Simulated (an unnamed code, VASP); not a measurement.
# InP: VASP beside the unnamed code, part 2 of 2

Wanted: the spread between two codes on one cell, functional and k mesh. The cell is taken from a series of runs on this material, whose earlier steps may have relaxed, scaled, displaced or heated it; both programs get it as it stands.

VASP 6.6.1 and the unnamed code.

So far: The starting structure; VASP: zone-centre phonons, PBE.

### 3. The unnamed code: zone-centre phonons, PBE

Level of this step: the unnamed code beside VASP: Kohn-Sham DFT, plane waves, PBE (unnamed code).

The unnamed code runs on its PAW soft_1 files.

The same cell, functional and mesh now go to the unnamed code, which takes its cutoff from its data sets.

input.yaml reads:

```yaml
crystal:
  lattice:
    - [-0.0304180877, 2.9506807336, 3.0104202215]
    - [2.9506807336, -0.0304180877, 3.0104202215]
    - [2.9202626459, 2.9202626459, 0.0]
  atoms:
    - { symbol: P, position: [0.7483477999, 0.7483477999, 0.7516522001] }
    - { symbol: In, position: [0.0016522001, 0.0016522001, -0.0016522001] }
kpoints:
  mp_grid: { grid: [20, 20, 20] }
hamiltonian:
  xc: pbe
  pseudopotentials: { kind: paw, paw: { folder: soft_1 } }
scf:
  occupations: { method: fixed }
output:
  eigenvalues: true
phonons:
  method: dfpt
```

Started as:

```sh
$ dft run input.yaml --threads 4 --pin off --max-ram 10240MiB --backend cpu --events-out ev --progress --plain --runs-dir out
```

Numbers of over 12 decimals in the logs are rounded to 6 here.

Output:

```text
zone centre: on kpoints.mp_grid the ground state, and the responses unless they are solved on pairs of k-points, stand on 2112 of the mesh's 8000 k-points, reduced under 2 symmetry operations, with k and −k counted as one. Each operation leaves every solved displacement unchanged or reverses it
Engine: dft, aarch64-unknown-linux-gnu
Pseudopotentials: kind: paw
Pseudopotential: P, paw, valence charge 5, recommended cutoff 420 eV (normal), soft_1/P.paw
Pseudopotential: In, paw, valence charge 13, recommended cutoff 420 eV (normal), soft_1/In.paw
Functional definition: PBE
  parameter kappa = 0.804
  parameter beta = 0.066725
  exchange = pbe_x(kappa = kappa, mu = beta*pi^2/3)
  correlation = pbe_c(beta = beta)
Crystal: 2 atoms, lattice volume = 52.415 Å³
Basis set: ecut = 420 eV, 999 PW (Γ), exchange–correlation on 60×60×60 points (8 copies of the dense FFT grid, shifted against one another)
Bands: 13, of which v1, the nominal top of the filled ones, is band 9 counted from 1 (8 counted from 0)
Symmetry: 4 space group operations
k-points: 2112 of 8000 (irreducible under 2 space group operations, time reversal used)
Non-local potential: P, projectors of the file, l = 0: 2, l = 1: 2, l = 2: 1
Non-local potential: In, projectors of the file, l = 0: 2, l = 1: 2, l = 2: 2, l = 3: 1
PAW form: soft (Blöchl's): semilocal exchange-correlation on the pseudo side does not see the compensation charge
PAW one-centre angular grid: P, 110 points (default); XC on 64 Gauss nodes
PAW one-centre angular grid: In, 590 points (default); XC on 64 Gauss nodes
Initial density: superposition of atomic densities (chi_scale 0.1, normalization cell, long waves kept (reshape's long-wave potential 0.00 eV rms))
Initial wavefunctions: pseudopotential atomic-orbital guess
Functional: x = pbe(κ = 0.804, μ = 0.219515), c = pbe(β = 0.066725)
SCF iter   1: F=—  HF=-6354.282234 eV  |F-HF|=—  |Δ(HF+E_count)|=         —  Δρ=3.32e-2  dr2=8.43e-1  ethr=3.10e-3  ⟨swp⟩=5.0  Hψ=148055  notcnv=0  defer=4079
preconditioner: auto → none  [insulator: Δε(μ)=0.686 eV  Ē_g=14.337 eV  n_scr=14 (ndim 8)  ℏωp=21.8 eV  f_vac=0.000  ε∞_Penn≈3.3]
SCF iter   2: F=—  HF=-6354.080772 eV  |F-HF|=—  |Δ(HF+E_count)|=   2.01e-1  Δρ=1.54e-2  dr2=9.23e-2  ethr=3.10e-3  ⟨swp⟩=3.3  Hψ=59156  notcnv=0  defer=4097
SCF iter   3: F=—  HF=-6354.071176 eV  |F-HF|=—  |Δ(HF+E_count)|=   9.60e-3  Δρ=6.20e-3  dr2=1.50e-2  ethr=5.13e-4  ⟨swp⟩=2.5  Hψ=42329  notcnv=0  defer=4209
SCF iter   4: F=—  HF=-6354.071298 eV  |F-HF|=—  |Δ(HF+E_count)|=   1.23e-4  Δρ=9.73e-4  dr2=3.37e-4  ethr=8.36e-5  ⟨swp⟩=3.5  Hψ=52190  notcnv=0  defer=4221
SCF iter   5: F=—  HF=-6354.071228 eV  |F-HF|=—  |Δ(HF+E_count)|=   7.03e-5  Δρ=2.30e-4  dr2=1.29e-5  ethr=1.87e-6  ⟨swp⟩=2.0  Hψ=50688  notcnv=0  defer=4224
SCF iter   6: F=—  HF=-6354.071242 eV  |F-HF|=—  |Δ(HF+E_count)|=   1.36e-5  Δρ=2.76e-5  dr2=3.29e-7  ethr=7.19e-8  ⟨swp⟩=2.3  Hψ=39051  notcnv=0  defer=3206
SCF iter   7: F=—  HF=-6354.071242 eV  |F-HF|=—  |Δ(HF+E_count)|=   1.45e-7  Δρ=6.42e-6  dr2=2.61e-8  ethr=1.83e-9  ⟨swp⟩=2.0  Hψ=46464  notcnv=0  defer=170
SCF iter   8: F=—  HF=-6354.071242 eV  |F-HF|=—  |Δ(HF+E_count)|=   2.32e-9  Δρ=1.51e-6  dr2=1.35e-9  ethr=1.45e-10  ⟨swp⟩=2.0  Hψ=46462  notcnv=0  defer=169
SCF iter   9: F=-6354.071242 eV  HF=-6354.071242 eV  |F-HF|=1.91e-11  |Δ(HF+E_count)|=  1.28e-10  Δρ=2.30e-7  dr2=2.67e-11  ethr=1.00e-12  ⟨swp⟩=10.4  Hψ=207439  notcnv=0
SCF 1 converged in 9 iterations: F = -6354.071242 eV  dr2 = 2.67e-11
  greatest PAW one-centre occupation: 0.981 electrons in one spin orbital (limit 2), on the In atom at site 1 (counted from 0), in its partial waves of l = 2
DFPT response loops at Γ: preconditioner auto → none (the input reference at scf.mixing.eps_inf says where Resta's filter doesn't serve); β = 0.50; Broyden in place of MSR1
SCF converged after 9 iterations
Free energy (F): -6354.071242 eV
Harris-Foulkes:  -6354.071242 eV  (|F-HF|=1.91e-11)
Internal energy: -6354.071242 eV  (E = F + TS)
E sigma→0 (E₀):  -6354.071242 eV
Fermi energy:    6.622119 eV
--- Per-component energies (eV) ---
  E_band       = -58.880448
  E_kinetic    = 286.450770
  E_local      = -1355.283004  (includes V_loc(G=0)·N_el)
  E_nonlocal   = 359.554276
  E_hartree    = 542.926891
  E_xc         = -214.956070
  E_vxc        = -149.295694  (∫ρ·V_xc dr)
  E_paw        = -4768.376062  (= ΣΔE_a)
  E_vpaw       = -286.160672  (= ΣTr[D̂ρ^β])
  E_aug_tail   = 0.000142  (compensation charges beyond the density's cutoff)
  E_ewald      = -1204.388184
  E_smearing   = -0.000000  (= −TS)
  E_closure    = 0.000000  (closes the sum)
  Σ components = -6354.071242   (vs F -6354.071242, Δ=0.00e0)
--- Band table (eV; the first three rows and the last of 2112) ---
  k-point 0: bands = [... 5 lower, -4.7211, 6.4567, 6.4914, 6.6221, 7.0090, 10.4975, 10.6452, 10.7161]
  k-point 1: bands = [... 5 lower, -4.6935, 6.0734, 6.4614, 6.4909, 7.4065, 10.5474, 10.6675, 10.7350]
  k-point 2: bands = [... 5 lower, -4.6116, 5.3846, 6.3781, 6.3940, 7.8342, 10.6852, 10.7047, 10.8598]
  k-point 2111: bands = [... 5 lower, -2.5634, 0.8705, 4.3101, 4.5176, 8.3805, 8.9589, 15.3574, 15.8354]
--- Phonons (Γ-DFPT): 4 representative perturbations + reference, on 2112 of 8000 k-points (Σ response iterations 12) ---
  k mesh reduced under 2 symmetry operations, with k and −k counted as one. Each operation leaves every solved displacement unchanged or reverses it
  ASR residual: 2.673e-5 → 0.000e0 eV/Å²; symmetrization residual: 1.858e-6 eV/Å²
  ASR residual per site (eV/Å²): 8.86e-6 2.67e-5
  Γ frequencies (cm⁻¹): 0.00 0.00 0.00 284.81 288.51 289.06
  non-analytic LO–TO correction: not included (Born effective charges unavailable; polar crystals: no LO–TO splitting at Γ)
```

Elapsed: 2.9 min, on 4 threads of Arm Neoverse V1, shared host; peak memory 3.9 GiB.

### 4. Differences

Known differences besides the potentials themselves: fixed occupations in the unnamed code, narrow Gaussian smearing in VASP; the cutoff is 420 eV in the unnamed code and 500 eV in VASP. Total energies have different zeros and are not compared.

Compared:

```tsv
quantity	unnamed code	VASP	difference
optical mode 1 (cm⁻¹)	284.8	283.6	+0.44 %
optical mode 2 (cm⁻¹)	288.5	287.3	+0.42 %
optical mode 3 (cm⁻¹)	289.1	287.8	+0.44 %
```

Modes are paired by rising frequency, not by their patterns, so a pair may set unlike modes beside each other; they are those without the splitting of longitudinal modes.

### 5. Outcome

* r.m.s. difference of the optical zone-centre modes, each program's sorted by frequency (zone-centre phonons, PBE): 1.2 cm⁻¹

**Reading.** The r.m.s. difference of the optical zone-centre modes, each program's sorted by frequency is 1.2 cm⁻¹ (zone-centre phonons, PBE). How closely two codes agree says nothing of how well the functional describes the real material.

[Lines on the potential files, build, host, timing and source positions are cut from VASP's logs without a mark.]

[Logs are printed without paths, hosts, clocks, repeated set-up lines and the standing remarks that a program may print on its own settings, such as how far it seeks lower states.]

[Hosts, paths, dates, database ids (printed as entryN), source tags and the programs' standing remarks are cut or masked in the printed files.]

[VASP runs that did not converge can be left out without a line of their own.]
